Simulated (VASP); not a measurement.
# WS2 (R3m) in VASP: further runs, part 3 of 5

VASP 6.6.1. Earlier steps stand in the parts before.

## Step 25: Equation of state, r2SCAN, 17.21 Å³/atom

Input file INCAR:

```
PREC = Accurate ; ENCUT = 250
EDIFF = 1E-6 ; ISMEAR = 0
SIGMA = 0.05 ; LREAL = False
LASPH = True ; NELM = 100
ALGO = Normal ; ISIF = 2
LWAVE = False ; LCHARG = False
METAGGA = R2SCAN ; LMIXTAU = True
ADDGRID = False
```

Input file KPOINTS:

```
Automatic mesh
0
Gamma
  5 5 5
```

Input file POSCAR:

```
WS2
1.0
    1.5630494145      0.9024270003      6.1010731843
   -1.5630494145      0.9024270003      6.1010731843
    0.0000000000     -1.8048540005      6.1010731843
W S
1 2
Direct
    0.0000000000      0.0000000000      0.0000000000
    0.5810000000      0.5810000000      0.5810000000
    0.7503000000      0.7503000000      0.7503000000
```

The run is started by

```sh
$ cat potpaw_PBE.64/W_sv/POTCAR potpaw_PBE.64/S/POTCAR > POTCAR
$ mpirun -np 1 vasp_std > vasp.out
```

Run time: 59 s. Hardware: 1 thread of Intel Xeon Platinum 8488C (Sapphire Rapids), shared host; peak memory 0.2 GiB.

The run converged, but a check on its numbers failed (symmetry, net force, bounds or a known fault of this set-up), so they aren't taken as properties of the crystal.

Caveat: the k mesh is coarse (spacing up to 0.47 Å⁻¹), so the values aren't converged; the cutoff lies under the usual one of these potentials, so the numbers hold a large basis-set error; the PAW data sets were made with another functional, which shifts forces and pressure a little; spin-orbit coupling is left out, which moves the levels of the heavy elements; an odd mesh through Γ misses points on the zone boundary, where band edges often lie.

## Step 26: Equation of state, r2SCAN, 18.28 Å³/atom

INCAR is that of step 25.

KPOINTS is that of step 25.

Input file POSCAR:

```
WS2
1.0
    1.5946346802      0.9206627619      6.2243604045
   -1.5946346802      0.9206627619      6.2243604045
    0.0000000000     -1.8413255237      6.2243604045
W S
1 2
Direct
    0.0000000000      0.0000000000      0.0000000000
    0.5810000000      0.5810000000      0.5810000000
    0.7503000000      0.7503000000      0.7503000000
```

The run is started by

```sh
$ cat potpaw_PBE.64/W_sv/POTCAR potpaw_PBE.64/S/POTCAR > POTCAR
$ mpirun -np 1 vasp_std > vasp.out
```

Run time: 62 s. Hardware: 1 thread of Intel Xeon Platinum 8488C (Sapphire Rapids), shared host; peak memory 0.21 GiB.

The run converged, but a check on its numbers failed (symmetry, net force, bounds or a known fault of this set-up), so they aren't taken as properties of the crystal.

Caveat: the k mesh is coarse (spacing up to 0.46 Å⁻¹), so the values aren't converged; the cutoff lies under the usual one of these potentials, so the numbers hold a large basis-set error; the PAW data sets were made with another functional, which shifts forces and pressure a little; spin-orbit coupling is left out, which moves the levels of the heavy elements; an odd mesh through Γ misses points on the zone boundary, where band edges often lie.

## Step 27: Equation of state, r2SCAN, 17.21 Å³/atom

Edit INCAR of step 26 so:

```diff
@@ -1,2 +1,2 @@
-PREC = Accurate ; ENCUT = 250
+PREC = Accurate ; ENCUT = 400
 EDIFF = 1E-6 ; ISMEAR = 0
```

Input file KPOINTS:

```
Automatic mesh
0
Gamma
  4 4 4
```

Input file POSCAR:

```
WS2
1.0
    1.5630494145      0.9024270003      6.1010731843
   -1.5630494145      0.9024270003      6.1010731843
    0.0000000000     -1.8048540005      6.1010731843
W S
1 2
Direct
    0.0000000000      0.0000000000      0.0000000000
    0.5810000000      0.5810000000      0.5810000000
    0.7503000000      0.7503000000      0.7503000000
```

Potentials or basis: VASP PAW PBE potentials, release 64 (W_sv, S).

The run is started by

```sh
$ cat potpaw_PBE.64/W_sv/POTCAR potpaw_PBE.64/S/POTCAR > POTCAR
$ mpirun -np 1 vasp_std > vasp.out
```

Wall time 83 s (1 thread of Intel Xeon Platinum 8488C (Sapphire Rapids), shared host); peak memory 0.27 GiB.

The run converged, but some of its settings lie outside the range that counts as converged, so its numbers aren't taken as properties of the crystal.

What came out:

```
Free energy            : -70.0465 eV
Pressure               : 8.1 GPa
Largest force          : 0.793 eV/Å
Band gap on the k mesh : 1.49 eV, indirect (least direct gap 2.49 eV)
```

Caveat: the k mesh is coarse (spacing up to 0.59 Å⁻¹), so the values aren't converged; the PAW data sets were made with another functional, which shifts forces and pressure a little; spin-orbit coupling is left out, which moves the levels of the heavy elements.

## Step 28: Equation of state, r2SCAN, 18.28 Å³/atom

INCAR is that of step 27.

KPOINTS is that of step 27.

Input file POSCAR:

```
WS2
1.0
    1.5946346802      0.9206627619      6.2243604045
   -1.5946346802      0.9206627619      6.2243604045
    0.0000000000     -1.8413255237      6.2243604045
W S
1 2
Direct
    0.0000000000      0.0000000000      0.0000000000
    0.5810000000      0.5810000000      0.5810000000
    0.7503000000      0.7503000000      0.7503000000
```

The run is started by

```sh
$ cat potpaw_PBE.64/W_sv/POTCAR potpaw_PBE.64/S/POTCAR > POTCAR
$ mpirun -np 1 vasp_std > vasp.out
```

It took 88 s on 1 thread of Intel Xeon Platinum 8488C (Sapphire Rapids), shared host; peak memory 0.27 GiB.

The run converged, but some of its settings lie outside the range that counts as converged, so its numbers aren't taken as properties of the crystal.

Results:

```
Free energy            : -70.0977 eV
Pressure               : -2.6 GPa
Largest force          : 0.885 eV/Å
Band gap on the k mesh : 1.49 eV, indirect (least direct gap 2.38 eV)
```

Caveat: the k mesh is coarse (spacing up to 0.57 Å⁻¹), so the values aren't converged; the PAW data sets were made with another functional, which shifts forces and pressure a little; spin-orbit coupling is left out, which moves the levels of the heavy elements.

## Step 29: Equation of state, r2SCAN, 17.21 Å³/atom

Edit INCAR of step 28 so:

```diff
@@ -1,2 +1,2 @@
-PREC = Accurate ; ENCUT = 400
+PREC = Accurate ; ENCUT = 200
 EDIFF = 1E-6 ; ISMEAR = 0
```

Input file KPOINTS:

```
Automatic mesh
0
Gamma
  6 6 6
```

Input file POSCAR:

```
WS2
1.0
    1.5630494145      0.9024270003      6.1010731843
   -1.5630494145      0.9024270003      6.1010731843
    0.0000000000     -1.8048540005      6.1010731843
W S
1 2
Direct
    0.0000000000      0.0000000000      0.0000000000
    0.5810000000      0.5810000000      0.5810000000
    0.7503000000      0.7503000000      0.7503000000
```

The run is started by

```sh
$ cat potpaw_PBE.64/W_sv/POTCAR potpaw_PBE.64/S/POTCAR > POTCAR
$ mpirun -np 1 vasp_std > vasp.out
```

Run time: 78 s. Hardware: 1 thread of Intel Xeon Platinum 8488C (Sapphire Rapids), shared host; peak memory 0.17 GiB.

The run converged, but a check on its numbers failed (symmetry, net force, bounds or a known fault of this set-up), so they aren't taken as properties of the crystal.

Caveat: the cutoff lies under the usual one of these potentials, so the numbers hold a large basis-set error; the PAW data sets were made with another functional, which shifts forces and pressure a little; spin-orbit coupling is left out, which moves the levels of the heavy elements.

## Step 30: Equation of state, r2SCAN, 18.28 Å³/atom

INCAR is that of step 29.

KPOINTS is that of step 29.

Input file POSCAR:

```
WS2
1.0
    1.5946346802      0.9206627619      6.2243604045
   -1.5946346802      0.9206627619      6.2243604045
    0.0000000000     -1.8413255237      6.2243604045
W S
1 2
Direct
    0.0000000000      0.0000000000      0.0000000000
    0.5810000000      0.5810000000      0.5810000000
    0.7503000000      0.7503000000      0.7503000000
```

Potentials or basis: VASP PAW PBE potentials, release 64 (W_sv, S).

The run is started by

```sh
$ cat potpaw_PBE.64/W_sv/POTCAR potpaw_PBE.64/S/POTCAR > POTCAR
$ mpirun -np 1 vasp_std > vasp.out
```

Wall time 88 s (1 thread of Intel Xeon Platinum 8488C (Sapphire Rapids), shared host); peak memory 0.17 GiB.

The run converged, but a check on its numbers failed (symmetry, net force, bounds or a known fault of this set-up), so they aren't taken as properties of the crystal.

Caveat: the cutoff lies under the usual one of these potentials, so the numbers hold a large basis-set error; the PAW data sets were made with another functional, which shifts forces and pressure a little; spin-orbit coupling is left out, which moves the levels of the heavy elements.

## Step 31: Equation of state, r2SCAN, 17.21 Å³/atom

Edit INCAR of step 30 so:

```diff
@@ -1,2 +1,2 @@
-PREC = Accurate ; ENCUT = 200
+PREC = Accurate ; ENCUT = 500
 EDIFF = 1E-6 ; ISMEAR = 0
```

Input file KPOINTS:

```
Automatic mesh
0
Gamma
  4 4 4
```

Input file POSCAR:

```
WS2
1.0
    1.5630494145      0.9024270003      6.1010731843
   -1.5630494145      0.9024270003      6.1010731843
    0.0000000000     -1.8048540005      6.1010731843
W S
1 2
Direct
    0.0000000000      0.0000000000      0.0000000000
    0.5810000000      0.5810000000      0.5810000000
    0.7503000000      0.7503000000      0.7503000000
```

The run is started by

```sh
$ cat potpaw_PBE.64/W_sv/POTCAR potpaw_PBE.64/S/POTCAR > POTCAR
$ mpirun -np 1 vasp_std > vasp.out
```

Run time: 1.9 min. Hardware: 1 thread of Intel Xeon Platinum 8488C (Sapphire Rapids), shared host; peak memory 0.36 GiB.

The run converged, but some of its settings lie outside the range that counts as converged, so its numbers aren't taken as properties of the crystal.

What came out:

* Free energy: -70.0461 eV
* Pressure: 8.1 GPa
* Largest force: 0.794 eV/Å
* Band gap on the k mesh: 1.49 eV, indirect (least direct gap 2.49 eV)

Caveat: the k mesh is coarse (spacing up to 0.59 Å⁻¹), so the values aren't converged; the PAW data sets were made with another functional, which shifts forces and pressure a little; spin-orbit coupling is left out, which moves the levels of the heavy elements.

## Step 32: Equation of state, r2SCAN, 18.28 Å³/atom

INCAR is that of step 31.

KPOINTS is that of step 31.

Input file POSCAR:

```
WS2
1.0
    1.5946346802      0.9206627619      6.2243604045
   -1.5946346802      0.9206627619      6.2243604045
    0.0000000000     -1.8413255237      6.2243604045
W S
1 2
Direct
    0.0000000000      0.0000000000      0.0000000000
    0.5810000000      0.5810000000      0.5810000000
    0.7503000000      0.7503000000      0.7503000000
```

The run is started by

```sh
$ cat potpaw_PBE.64/W_sv/POTCAR potpaw_PBE.64/S/POTCAR > POTCAR
$ mpirun -np 1 vasp_std > vasp.out
```

Run time: 2 min. Hardware: 1 thread of Intel Xeon Platinum 8488C (Sapphire Rapids), shared host; peak memory 0.35 GiB.

The run converged, but some of its settings lie outside the range that counts as converged, so its numbers aren't taken as properties of the crystal.

What came out:

* Free energy: -70.0974 eV
* Pressure: -2.6 GPa
* Largest force: 0.884 eV/Å
* Band gap on the k mesh: 1.49 eV, indirect (least direct gap 2.38 eV)

Caveat: the k mesh is coarse (spacing up to 0.57 Å⁻¹), so the values aren't converged; the PAW data sets were made with another functional, which shifts forces and pressure a little; spin-orbit coupling is left out, which moves the levels of the heavy elements.

## Step 33: Equation of state, r2SCAN, 17.21 Å³/atom

Edit INCAR of step 32 so:

```diff
@@ -1,2 +1,2 @@
-PREC = Accurate ; ENCUT = 500
+PREC = Accurate ; ENCUT = 350
 EDIFF = 1E-6 ; ISMEAR = 0
```

Input file KPOINTS:

```
Automatic mesh
0
Gamma
  5 5 5
```

Input file POSCAR:

```
WS2
1.0
    1.5630494145      0.9024270003      6.1010731843
   -1.5630494145      0.9024270003      6.1010731843
    0.0000000000     -1.8048540005      6.1010731843
W S
1 2
Direct
    0.0000000000      0.0000000000      0.0000000000
    0.5810000000      0.5810000000      0.5810000000
    0.7503000000      0.7503000000      0.7503000000
```

Potentials or basis: VASP PAW PBE potentials, release 64 (W_sv, S).

The run is started by

```sh
$ cat potpaw_PBE.64/W_sv/POTCAR potpaw_PBE.64/S/POTCAR > POTCAR
$ mpirun -np 1 vasp_std > vasp.out
```

Run time: 95 s. Hardware: 1 thread of Intel Xeon Platinum 8488C (Sapphire Rapids), shared host; peak memory 0.25 GiB.

The run converged, but some of its settings lie outside the range that counts as converged, so its numbers aren't taken as properties of the crystal.

What came out:

```
Free energy            : -69.9883 eV
Pressure               : 8.5 GPa
Largest force          : 0.871 eV/Å
Band gap on the k mesh : 1.22 eV, indirect (least direct gap 2.53 eV)
```

Caveat: the k mesh is coarse (spacing up to 0.47 Å⁻¹), so the values aren't converged; the PAW data sets were made with another functional, which shifts forces and pressure a little; spin-orbit coupling is left out, which moves the levels of the heavy elements; an odd mesh through Γ misses points on the zone boundary, where band edges often lie.

## Step 34: Equation of state, r2SCAN, 18.28 Å³/atom

INCAR is that of step 33.

KPOINTS is that of step 33.

Input file POSCAR:

```
WS2
1.0
    1.5946346802      0.9206627619      6.2243604045
   -1.5946346802      0.9206627619      6.2243604045
    0.0000000000     -1.8413255237      6.2243604045
W S
1 2
Direct
    0.0000000000      0.0000000000      0.0000000000
    0.5810000000      0.5810000000      0.5810000000
    0.7503000000      0.7503000000      0.7503000000
```

The run is started by

```sh
$ cat potpaw_PBE.64/W_sv/POTCAR potpaw_PBE.64/S/POTCAR > POTCAR
$ mpirun -np 1 vasp_std > vasp.out
```

Run time: 1.8 min. Hardware: 1 thread of Intel Xeon Platinum 8488C (Sapphire Rapids), shared host; peak memory 0.25 GiB.

These settings aren't checked as converged: the numbers below hold their error.

What came out:

```yaml
Free_energy: -70.0477 eV
Pressure: -2.3 GPa
Largest_force: 0.828 eV/Å
Band_gap_on_the_k_mesh: 1.26 eV, indirect (least direct gap 2.42 eV)
```

Caveat: the k mesh is coarse (spacing up to 0.46 Å⁻¹), so the values aren't converged; the PAW data sets were made with another functional, which shifts forces and pressure a little; spin-orbit coupling is left out, which moves the levels of the heavy elements; an odd mesh through Γ misses points on the zone boundary, where band edges often lie.

## Step 35: Equation of state, r2SCAN, 17.21 Å³/atom

Edit INCAR of step 34 so:

```diff
@@ -1,2 +1,2 @@
-PREC = Accurate ; ENCUT = 350
+PREC = Accurate ; ENCUT = 250
 EDIFF = 1E-6 ; ISMEAR = 0
```

Input file KPOINTS:

```
Automatic mesh
0
Gamma
  6 6 6
```

Input file POSCAR:

```
WS2
1.0
    1.5630494145      0.9024270003      6.1010731843
   -1.5630494145      0.9024270003      6.1010731843
    0.0000000000     -1.8048540005      6.1010731843
W S
1 2
Direct
    0.0000000000      0.0000000000      0.0000000000
    0.5810000000      0.5810000000      0.5810000000
    0.7503000000      0.7503000000      0.7503000000
```

The run is started by

```sh
$ cat potpaw_PBE.64/W_sv/POTCAR potpaw_PBE.64/S/POTCAR > POTCAR
$ mpirun -np 1 vasp_std > vasp.out
```

Run time: 99 s. Hardware: 1 thread of Intel Xeon Platinum 8488C (Sapphire Rapids), shared host; peak memory 0.2 GiB.

The run converged, but a check on its numbers failed (symmetry, net force, bounds or a known fault of this set-up), so they aren't taken as properties of the crystal.

Caveat: the cutoff lies under the usual one of these potentials, so the numbers hold a large basis-set error; the PAW data sets were made with another functional, which shifts forces and pressure a little; spin-orbit coupling is left out, which moves the levels of the heavy elements.

## Step 36: Equation of state, r2SCAN, 18.28 Å³/atom

INCAR is that of step 35.

KPOINTS is that of step 35.

Input file POSCAR:

```
WS2
1.0
    1.5946346802      0.9206627619      6.2243604045
   -1.5946346802      0.9206627619      6.2243604045
    0.0000000000     -1.8413255237      6.2243604045
W S
1 2
Direct
    0.0000000000      0.0000000000      0.0000000000
    0.5810000000      0.5810000000      0.5810000000
    0.7503000000      0.7503000000      0.7503000000
```

Potentials or basis: VASP PAW PBE potentials, release 64 (W_sv, S).

The run is started by

```sh
$ cat potpaw_PBE.64/W_sv/POTCAR potpaw_PBE.64/S/POTCAR > POTCAR
$ mpirun -np 1 vasp_std > vasp.out
```

Wall time 1.8 min (1 thread of Intel Xeon Platinum 8488C (Sapphire Rapids), shared host); peak memory 0.21 GiB.

The run converged, but a check on its numbers failed (symmetry, net force, bounds or a known fault of this set-up), so they aren't taken as properties of the crystal.

Caveat: the cutoff lies under the usual one of these potentials, so the numbers hold a large basis-set error; the PAW data sets were made with another functional, which shifts forces and pressure a little; spin-orbit coupling is left out, which moves the levels of the heavy elements.

## Step 37: Equation of state, r2SCAN, 17.21 Å³/atom

Edit INCAR of step 36 so:

```diff
@@ -1,2 +1,2 @@
-PREC = Accurate ; ENCUT = 250
+PREC = Accurate ; ENCUT = 600
 EDIFF = 1E-6 ; ISMEAR = 0
```

Input file KPOINTS:

```
Automatic mesh
0
Gamma
  4 4 4
```

Input file POSCAR:

```
WS2
1.0
    1.5630494145      0.9024270003      6.1010731843
   -1.5630494145      0.9024270003      6.1010731843
    0.0000000000     -1.8048540005      6.1010731843
W S
1 2
Direct
    0.0000000000      0.0000000000      0.0000000000
    0.5810000000      0.5810000000      0.5810000000
    0.7503000000      0.7503000000      0.7503000000
```

The run is started by

```sh
$ cat potpaw_PBE.64/W_sv/POTCAR potpaw_PBE.64/S/POTCAR > POTCAR
$ mpirun -np 1 vasp_std > vasp.out
```

Run time: 4 min. Hardware: 1 thread of Intel Xeon Platinum 8488C (Sapphire Rapids), shared host; peak memory 0.44 GiB.

The run converged, but some of its settings lie outside the range that counts as converged, so its numbers aren't taken as properties of the crystal.

Results:

- Free energy: -70.0474 eV
- Pressure: 8.2 GPa
- Largest force: 0.794 eV/Å
- Band gap on the k mesh: 1.49 eV, indirect (least direct gap 2.49 eV)

Caveat: the k mesh is coarse (spacing up to 0.59 Å⁻¹), so the values aren't converged; the PAW data sets were made with another functional, which shifts forces and pressure a little; spin-orbit coupling is left out, which moves the levels of the heavy elements.

## Step 38: Equation of state, r2SCAN, 18.28 Å³/atom

INCAR is that of step 37.

KPOINTS is that of step 37.

Input file POSCAR:

```
WS2
1.0
    1.5946346802      0.9206627619      6.2243604045
   -1.5946346802      0.9206627619      6.2243604045
    0.0000000000     -1.8413255237      6.2243604045
W S
1 2
Direct
    0.0000000000      0.0000000000      0.0000000000
    0.5810000000      0.5810000000      0.5810000000
    0.7503000000      0.7503000000      0.7503000000
```

The run is started by

```sh
$ cat potpaw_PBE.64/W_sv/POTCAR potpaw_PBE.64/S/POTCAR > POTCAR
$ mpirun -np 1 vasp_std > vasp.out
```

Run time: 4.3 min. Hardware: 1 thread of Intel Xeon Platinum 8488C (Sapphire Rapids), shared host; peak memory 0.43 GiB.

The run converged, but some of its settings lie outside the range that counts as converged, so its numbers aren't taken as properties of the crystal.

Results:

```
Free energy            : -70.0986 eV
Pressure               : -2.5 GPa
Largest force          : 0.885 eV/Å
Band gap on the k mesh : 1.49 eV, indirect (least direct gap 2.38 eV)
```

Caveat: the k mesh is coarse (spacing up to 0.57 Å⁻¹), so the values aren't converged; the PAW data sets were made with another functional, which shifts forces and pressure a little; spin-orbit coupling is left out, which moves the levels of the heavy elements.

## Step 39: Equation of state, r2SCAN, 17.21 Å³/atom

Edit INCAR of step 38 so:

```diff
@@ -1,2 +1,2 @@
-PREC = Accurate ; ENCUT = 600
+PREC = Accurate ; ENCUT = 400
 EDIFF = 1E-6 ; ISMEAR = 0
```

Input file KPOINTS:

```
Automatic mesh
0
Gamma
  5 5 5
```

Input file POSCAR:

```
WS2
1.0
    1.5630494145      0.9024270003      6.1010731843
   -1.5630494145      0.9024270003      6.1010731843
    0.0000000000     -1.8048540005      6.1010731843
W S
1 2
Direct
    0.0000000000      0.0000000000      0.0000000000
    0.5810000000      0.5810000000      0.5810000000
    0.7503000000      0.7503000000      0.7503000000
```

Potentials or basis: VASP PAW PBE potentials, release 64 (W_sv, S).

The run is started by

```sh
$ cat potpaw_PBE.64/W_sv/POTCAR potpaw_PBE.64/S/POTCAR > POTCAR
$ mpirun -np 1 vasp_std > vasp.out
```

It took 2.2 min on 1 thread of Intel Xeon Platinum 8488C (Sapphire Rapids), shared host; peak memory 0.28 GiB.

These settings aren't checked as converged: the numbers below hold their error.

Results:

- Free energy: -69.9908 eV
- Pressure: 8.6 GPa
- Largest force: 0.870 eV/Å
- Band gap on the k mesh: 1.21 eV, indirect (least direct gap 2.53 eV)

Caveat: the k mesh is coarse (spacing up to 0.47 Å⁻¹), so the values aren't converged; the PAW data sets were made with another functional, which shifts forces and pressure a little; spin-orbit coupling is left out, which moves the levels of the heavy elements; an odd mesh through Γ misses points on the zone boundary, where band edges often lie.

## Step 40: Equation of state, r2SCAN, 18.28 Å³/atom

INCAR is that of step 39.

KPOINTS is that of step 39.

Input file POSCAR:

```
WS2
1.0
    1.5946346802      0.9206627619      6.2243604045
   -1.5946346802      0.9206627619      6.2243604045
    0.0000000000     -1.8413255237      6.2243604045
W S
1 2
Direct
    0.0000000000      0.0000000000      0.0000000000
    0.5810000000      0.5810000000      0.5810000000
    0.7503000000      0.7503000000      0.7503000000
```

The run is started by

```sh
$ cat potpaw_PBE.64/W_sv/POTCAR potpaw_PBE.64/S/POTCAR > POTCAR
$ mpirun -np 1 vasp_std > vasp.out
```

Wall time 2.2 min (1 thread of Intel Xeon Platinum 8488C (Sapphire Rapids), shared host); peak memory 0.27 GiB.

These settings aren't checked as converged: the numbers below hold their error.

What came out:

```
Free energy            : -70.0500 eV
Pressure               : -2.2 GPa
Largest force          : 0.830 eV/Å
Band gap on the k mesh : 1.26 eV, indirect (least direct gap 2.42 eV)
```

Caveat: the k mesh is coarse (spacing up to 0.46 Å⁻¹), so the values aren't converged; the PAW data sets were made with another functional, which shifts forces and pressure a little; spin-orbit coupling is left out, which moves the levels of the heavy elements; an odd mesh through Γ misses points on the zone boundary, where band edges often lie.

(Continued in part 4 of 5.)
